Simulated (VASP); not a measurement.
# LuSe (Fm-3m) in VASP: relaxation of the atoms with r2SCAN

Aim: the relaxation of the atoms of LuSe with r2SCAN.

All numbers are computed with VASP 6.6.1; they aren't measurements. Logs are shortened: lines on timing, memory, paths and dates and some standing lists are left out, and cuts for length are marked.

## (1) The cell of the first run

The structure is cubic, space group Fm-3m (No. 225). The conventional cell has a = 5.608 Å, b = 5.608 Å, c = 5.608 Å, α = 90.00°, β = 90.00°, γ = 90.00°. Within 3.7 Å of Lu (site symmetry m-3m) lie 6 Se at 2.80 Å. Se (site symmetry m-3m) has 6 Lu at 2.80 Å within 3.7 Å.

## (2) Relaxation of the atoms, r2SCAN

The input, POSCAR:

```
LuSe
1.0
    0.0000000000      2.8037840700      2.8037840700
    2.8037840700      0.0000000000      2.8037840700
    2.8037840700      2.8037840700      0.0000000000
Lu Se
1 1
Direct
    0.0000000000      0.0000000000      0.0000000000
    0.5000000000      0.5000000000      0.5000000000
```

The input, INCAR.step1:

```
  ALGO = Normal
  EDIFF = 1E-4
  ENCUT = 520
  GGA = PE
  ISMEAR = -1
  LASPH = T
  LCHARG = F
  LREAL = F
  LWAVE = T
  NELM = 60
  PREC = Accurate
  SIGMA = 0.1
```

The input, INCAR.step2:

```
  ALGO = Normal
  EDIFF = 1E-6
  EDIFFG = -0.01
  ENCUT = 520
  IBRION = 2
  ISIF = 2
  ISMEAR = -1
  ISTART = 1
  LASPH = T
  LCHARG = F
  LMIXTAU = T
  LREAL = F
  LWAVE = F
  METAGGA = R2SCAN
  NELM = 60
  NSW = 50
  PREC = Accurate
  SIGMA = 0.1
```

The input, KPOINTS:

```
k-points
0
Gamma
  10 10 10
```

Potentials or basis: VASP PAW PBE potentials, release 64 (Lu, Se).

On the command line:

```sh
cat potpaw_PBE.64/Lu/POTCAR potpaw_PBE.64/Se/POTCAR > POTCAR
cp INCAR.step1 INCAR
mpirun -np 1 vasp_std > vasp.out
cp INCAR.step2 INCAR
mpirun -np 1 vasp_std > vasp.out
```

OUTCAR:

```text
EDIFF = 1E-6
   EDIFFG = -0.01
   ENCUT = 520
   IBRION = 2
   ISIF = 2
   ISMEAR = -1
   ISTART = 1
   LASPH = T
   LREAL = F
   METAGGA = R2SCAN
   NELM = 60
   NSW = 50
   PREC = Accurate

 ion  position               nearest neighbor table
   1  0.000  0.000  0.000-   2 2.80   2 2.80   2 2.80   2 2.80   2 2.80   2 2.80
   2  0.500  0.500  0.500-   1 2.80   1 2.80   1 2.80   1 2.80   1 2.80   1 2.80

  LATTYP: Found a face centered cubic cell.
 ALAT       =     5.6075681400

  Lattice vectors:

 A1 = (   0.0000000000,   2.8037840700,   2.8037840700)
 A2 = (   2.8037840700,   0.0000000000,   2.8037840700)
 A3 = (   2.8037840700,   2.8037840700,   0.0000000000)

Analysis of symmetry for initial positions (statically):
=====================================================================
 Subroutine PRICEL returns:
 Original cell was already a primitive cell.

 Routine SETGRP: Setting up the symmetry group for a
 face centered cubic supercell.

 Subroutine GETGRP returns: Found 48 space group operations
 (whereof 48 operations were pure point group operations)
 out of a pool of 48 trial point group operations.

The static configuration has the point symmetry O_h .

Analysis of symmetry for dynamics (positions and initial velocities):
=====================================================================
 Subroutine PRICEL returns:
 Original cell was already a primitive cell.

 Routine SETGRP: Setting up the symmetry group for a
 face centered cubic supercell.

 Subroutine GETGRP returns: Found 48 space group operations
 (whereof 48 operations were pure point group operations)
 out of a pool of 48 trial point group operations.

The dynamic configuration has the point symmetry O_h .

 Subroutine INISYM returns: Found 48 space group operations
 (whereof 48 operations are pure point group operations),
 and found     1 'primitive' translations

----------------------------------------------------------------------------------------

                                     Primitive cell

  volume of cell :      44.0822

  direct lattice vectors                    reciprocal lattice vectors
     0.000000000  2.803784070  2.803784070    -0.178330423  0.178330423  0.178330423
     2.803784070  0.000000000  2.803784070     0.178330423 -0.178330423  0.178330423
     2.803784070  2.803784070  0.000000000     0.178330423  0.178330423 -0.178330423

  length of vectors
     3.965149458  3.965149458  3.965149458     0.308877354  0.308877354  0.308877354

  position of ions in fractional coordinates (direct lattice)
     0.000000000  0.000000000  0.000000000
     0.500000000  0.500000000  0.500000000

  ion indices of the primitive-cell ions
   primitive index   ion index
                 1           1
                 2           2

----------------------------------------------------------------------------------------

 KPOINTS: k-points

Automatic generation of k-mesh.
 Grid dimensions read from file:
 generate k-points for:   10   10   10

 Generating k-lattice:

  Cartesian coordinates                     Fractional coordinates (reciprocal lattice)
    -0.017833042  0.017833042  0.017833042     0.100000000  0.000000000  0.000000000
     0.017833042 -0.017833042  0.017833042     0.000000000  0.100000000  0.000000000
     0.017833042  0.017833042 -0.017833042     0.000000000  0.000000000  0.100000000

  Length of vectors
     0.030887735  0.030887735  0.030887735

  Shift w.r.t. Gamma in fractional coordinates (k-lattice)
     0.000000000  0.000000000  0.000000000

 Subroutine IBZKPT returns following result:
 ===========================================

 Found     47 irreducible k-points:

 Following reciprocal coordinates:
            Coordinates               Weight
  0.000000  0.000000  0.000000      1.000000
  0.100000  0.000000  0.000000      8.000000
  0.200000  0.000000  0.000000      8.000000
  0.300000  0.000000  0.000000      8.000000
  0.400000  0.000000  0.000000      8.000000
  0.500000  0.000000  0.000000      4.000000
[... 16 lines left out ...]
  0.300000  0.300000  0.000000      6.000000
  0.400000  0.300000  0.000000     24.000000
 [... further k-points ...]
   k-points           NKPTS =     47   k-points in BZ     NKDIM =     47   number of bands    NBANDS=     19
   number of dos      NEDOS =    301   number of ions     NIONS =      2
   total plane-waves  NPLWV =  27000
   dimension x,y,z NGX =    30 NGY =   30 NGZ =   30
   dimension x,y,z NGXF=    60 NGYF=   60 NGZF=   60
   ions per type =               1   1
   NGX,Y,Z   is equivalent  to a cutoff of  12.58, 12.58, 12.58 a.u.
   NGXF,Y,Z  is equivalent  to a cutoff of  25.16, 25.16, 25.16 a.u.
 SYSTEM =  unknown system
   PREC   = accura    normal or accurate (medium, high low for compatibility)
   ISTART =      1    job   : 0-new  1-cont  2-samecut
   ICHARG =      0    charge: 1-file 2-atom 10-const
   ISPIN  =      1    spin polarized calculation?
   LNONCOLLINEAR =      F non collinear calculations
   LSORBIT =      F    spin-orbit coupling
   LASPH  =      T    aspherical Exc in radial PAW
   ENCUT  =  520.0 eV  38.22 Ry    6.18 a.u.   7.37  7.37  7.37*2*pi/ulx,y,z
   NELM   =     60;   NELMIN=  2; NELMDL=  0     # of ELM steps
   EDIFF  = 0.1E-05   stopping-criterion for ELM
   LREAL  =      F    real-space projection
   EDIFFG = -.1E-01   stopping-criterion for IOM
   NSW    =     50    number of steps for IOM
   IBRION =      2    ionic relax: 0-MD 1-quasi-New 2-CG
   NFREE  =      1    steps in history (QN), initial steepest desc. (CG)
   ISIF   =      2    stress and relaxation
   ISYM   =      2    0-nonsym 1-usesym 2-fastsym
   POTIM  = 0.5000    time-step for ionic-motion
   TEBEG  =    0.0;   TEEND  =   0.0 temperature during run
   PSTRESS=    0.0 pullay stress
   NELECT =      31.0000    total number of electrons
   NUPDOWN=      -1.0000    fix difference up-down
   EMIN   =  10.00;   EMAX   =-10.00  energy-range for DOS
   EFERMI =   0.00;   METHOD = LEGACY
   ISMEAR =    -1;   SIGMA  =   0.10  broadening in eV -4-tet -1-fermi 0-gaus
   EFERMI_NEDOS =   21; number of points for ismear=-14 and -15
   IALGO  =     38    algorithm
   IMIX   =      4    mixing-type and parameters
     AMIX     =   0.40;   BMIX     =  1.00
     AMIX_MAG =   1.60;   BMIX_MAG =  1.00
  volume/ion in A,a.u.               =      22.04       148.74
  Fermi-wavevector in a.u.,A,eV,Ry     =   1.455819  2.751100 28.836325  2.119410
  Thomas-Fermi vector in A             =   2.572810
   LORBIT       =      0    0 simple, 1 ext, 2 COOP (PROOUT), +10 PAW based schemes
   METAGGA = R2SCAN    functional components
   LHFCALC =     F    Hartree Fock is set to
   AEXX    =    0.0000 exact exchange contribution
   IVDW    =     0    specifies the selected vdW correction
   LEPSILON=     F    determine dielectric tensor
   LRPA    =     F    only Hartree local field effects (RPA)
 conjugate gradient relaxation of ions
 non-spin polarized calculation
  energy-cutoff  :      520.00
  volume of cell :       44.08
 maximum number of plane-waves:      1243
 NGX is ok and might be reduce to    30
   NGX = 15   NGY = 15   NGZ = 15

 number of electron      30.9999996 magnetization

 Free energy of the ion-electron system (eV)
  ---------------------------------------------------
  ext. energy  EPLUGINS =         0.00000000
  ---------------------------------------------------
  free energy    TOTEN  =       -55.91373683 eV

  energy without entropy =      -55.88159407  energy(sigma->0) =      -55.89766545

 E-fermi :   6.0241     XC(G=0): -11.7075

 val. band max:        5.9727601630   @ k =   0.1000   0.0000   0.0000
 cond. band min:       6.0258666579   @ k =   0.2000   0.0000   0.0000
 fundamental gap:      0.0531064949
 Fermi energy:         6.0241089853

 k-point     1 :       0.0000    0.0000    0.0000
  band No.  band energies     occupation
      1     -53.4080      2.00000
      2     -23.4240      2.00000
      3     -23.4239      2.00000
      4     -23.4239      2.00000
      5     -10.7276      2.00000
      6      -0.7831      2.00000
[... 11 lines left out ...]
     18       5.7570      1.87055
     19       6.5589      0.00947

 k-point     2 :       0.1000    0.0000    0.0000
  band No.  band energies     occupation
      1     -53.4076      2.00000
      2     -23.4416      2.00000
      3     -23.4252      2.00000
      4     -23.4252      2.00000
      5     -10.6240      2.00000
      6      -0.8007      2.00000
[... 11 lines left out ...]
     18       5.9728      1.25125
     19       7.1808      0.00002

 k-point     3 :       0.2000    0.0000    0.0000
  band No.  band energies     occupation
      1     -53.4064      2.00000
      2     -23.4872      2.00000
      3     -23.4285      2.00000
      4     -23.4284      2.00000
      5     -10.3398      2.00000
      6      -0.8814      2.00000
[... 11 lines left out ...]
     18       6.5070      0.01586
     19       8.3801      0.00000

 k-point     4 :       0.3000    0.0000    0.0000
  band No.  band energies     occupation
      1     -53.4049      2.00000
      2     -23.5427      2.00000
      3     -23.4324      2.00000
      4     -23.4324      2.00000
      5      -9.9548      2.00000
      6      -1.2455      2.00000
[... 11 lines left out ...]
     18       7.2941      0.00001
     19       9.8952      0.00000

 k-point     5 :       0.4000    0.0000    0.0000
  band No.  band energies     occupation
      1     -53.4037      2.00000
      2     -23.5867      2.00000
      3     -23.4357      2.00000
      4     -23.4356      2.00000
      5      -9.6062      2.00000
      6      -1.9123      2.00000
[... 11 lines left out ...]
     18       8.2076      0.00000
     19       9.4965      0.00000

 k-point     6 :       0.5000    0.0000    0.0000
  band No.  band energies     occupation
      1     -53.4032      2.00000
      2     -23.6034      2.00000
      3     -23.4369      2.00000
      4     -23.4368      2.00000
      5      -9.4613      2.00000
      6      -2.2015      2.00000
[... 11 lines left out ...]
     18       8.7339      0.00000
     19       8.7340      0.00000

 k-point     7 :       0.1000    0.1000    0.0000
  band No.  band energies     occupation
      1     -53.4074      2.00000
      2     -23.4400      2.00000
      3     -23.4293      2.00000
      4     -23.4292      2.00000
      5     -10.5942      2.00000
      6      -0.7988      2.00000
[... 11 lines left out ...]
     18       6.3518      0.07278
     19       6.7626      0.00124

 k-point     8 :       0.2000    0.1000    0.0000
  band No.  band energies     occupation
      1     -53.4065      2.00000
      2     -23.4734      2.00000
      3     -23.4348      2.00000
      4     -23.4310      2.00000
      5     -10.3833      2.00000
      6      -0.8504      2.00000
[... 256 lines left out ...]
 k-point    20 :      -0.4000    0.2000    0.0000
  band No.  band energies     occupation
      1     -53.4026      2.00000
      2     -23.5743      2.00000
      3     -23.4779      2.00000
      4     -23.4454      2.00000
      5      -9.5351      2.00000
      6      -1.6539      2.00000
[... 11 lines left out ...]
     18       8.4411      0.00000
     19       9.7265      0.00000

 k-point    21 :      -0.3000    0.2000    0.0000
  band No.  band energies     occupation
      1     -53.4032      2.00000
      2     -23.5573      2.00000
      3     -23.4782      2.00000
      4     -23.4371      2.00000
      5      -9.6568      2.00000
      6      -1.5100      2.00000
[... 11 lines left out ...]
     18       8.5002      0.00000
     19       8.5809      0.00000

 k-point    22 :      -0.2000    0.2000    0.0000
  band No.  band energies     occupation
      1     -53.4044      2.00000
      2     -23.5316      2.00000
      3     -23.4653      2.00000
      4     -23.4299      2.00000
      5      -9.9001      2.00000
      6      -1.2012      2.00000
[... 11 lines left out ...]
     18       7.5722      0.00000
     19       8.4128      0.00000

 k-point    23 :       0.3000    0.3000    0.0000
  band No.  band energies     occupation
      1     -53.4038      2.00000
      2     -23.5211      2.00000
      3     -23.4603      2.00000
      4     -23.4603      2.00000
      5      -9.9840      2.00000
      6      -0.9721      2.00000
[... 11 lines left out ...]
     18       7.7451      0.00000
     19       9.0369      0.00000

 k-point    24 :       0.4000    0.3000    0.0000
  band No.  band energies     occupation
      1     -53.4029      2.00000
      2     -23.5415      2.00000
      3     -23.4705      2.00000
      4     -23.4659      2.00000
      5      -9.8505      2.00000
      6      -0.9970      2.00000
[... 11 lines left out ...]
     18       8.2390      0.00000
     19       9.4680      0.00000

 [... further k-points ...]

------------------------ aborting loop because EDIFF is reached ----------------------------------------

  FORCE on cell =-STRESS in cart. coord.  units (eV):
  Direction    XX          YY          ZZ          XY          YZ          ZX
  --------------------------------------------------------------------------------------
  -------------------------------------------------------------------------------------
  Total        0.1369353      0.1369353      0.1369353      0.0000000      0.0000000     -0.0000000
  in kB        4.9769394      4.9769394      4.9769394      0.0000000      0.0000000     -0.0000000
  external PRESSURE =       4.9769394 kB  Pullay stress =       0.0000000 kB

 VOLUME and BASIS-vectors are now :
 -----------------------------------------------------------------------------
  energy-cutoff  :      520.00
  volume of cell :       44.08
      direct lattice vectors                 reciprocal lattice vectors
     0.000000000  2.803784070  2.803784070    -0.178330423  0.178330423  0.178330423
     2.803784070  0.000000000  2.803784070     0.178330423 -0.178330423  0.178330423
     2.803784070  2.803784070  0.000000000     0.178330423  0.178330423 -0.178330423

 POSITION                                       TOTAL-FORCE (eV/Angst)
 -----------------------------------------------------------------------------------
      0.00000      0.00000      0.00000         0.000000      0.000000      0.000000
      2.80378      2.80378      2.80378         0.000000     -0.000000     -0.000000
 -----------------------------------------------------------------------------------
    total drift:                               -0.000000      0.000000      0.000000

  FREE ENERGIE OF THE ION-ELECTRON SYSTEM (eV)
  ---------------------------------------------------
  free  energy   TOTEN  =       -55.9137368308 eV

  energy  without entropy=      -55.8815940734  energy(sigma->0) =      -55.89766545

 reached required accuracy - stopping structural energy minimisation
```

It took 3.3 min on 1 thread of Intel Xeon Platinum 8259CL at 2.50GHz (Skylake/Cascade Lake), shared host; peak memory 0.21 GiB.

Results:

* Free energy: -55.9137 eV
* Pressure after relaxing: 0.5 GPa
* Band gap on the k mesh: zero (an odd number of electrons rules out a gap without spin polarisation)

Final structure:
```yaml
crystal:
  lattice:
    - [0.00000, 2.80378, 2.80378]
    - [2.80378, 0.00000, 2.80378]
    - [2.80378, 2.80378, 0.00000]
  atoms:
    - { symbol: Lu, position: [0.00000, 0.00000, 0.00000] }
    - { symbol: Se, position: [0.50000, 0.50000, 0.50000] }
```

Levels at points of the mesh, in eV from the Fermi level:
| k point | band 11 | band 12 | band 13 | band 14 | band 15 | band 16 | band 17 | band 18 | band 19 |
| --- | --- | --- | --- | --- | --- | --- | --- | --- | --- |
| (0.00, 0.00, 0.00) | -6.63 | -6.63 | -3.51 | -3.51 | -3.51 | -0.27 | -0.27 | -0.27 | 0.53 |
| (0.50, 0.00, 0.00) | -6.65 | -6.63 | -6.63 | -5.67 | -5.67 | 1.64 | 2.64 | 2.71 | 2.71 |
| (0.50, 0.50, 0.00) | -6.66 | -6.63 | -6.63 | -4.64 | -4.64 | -2.44 | 1.34 | 1.92 | 3.74 |

Caveat: the relaxation stopped at its first step, so nothing moved; the PAW data sets were made with another functional, which shifts forces and pressure a little; spin-orbit coupling is left out, which moves the levels of the heavy elements; an odd number of electrons without spin polarisation forces a metal; a magnetic or distorted state may lie lower.

The gap in the log of VASP goes by the Fermi energy; the results here count the filled bands.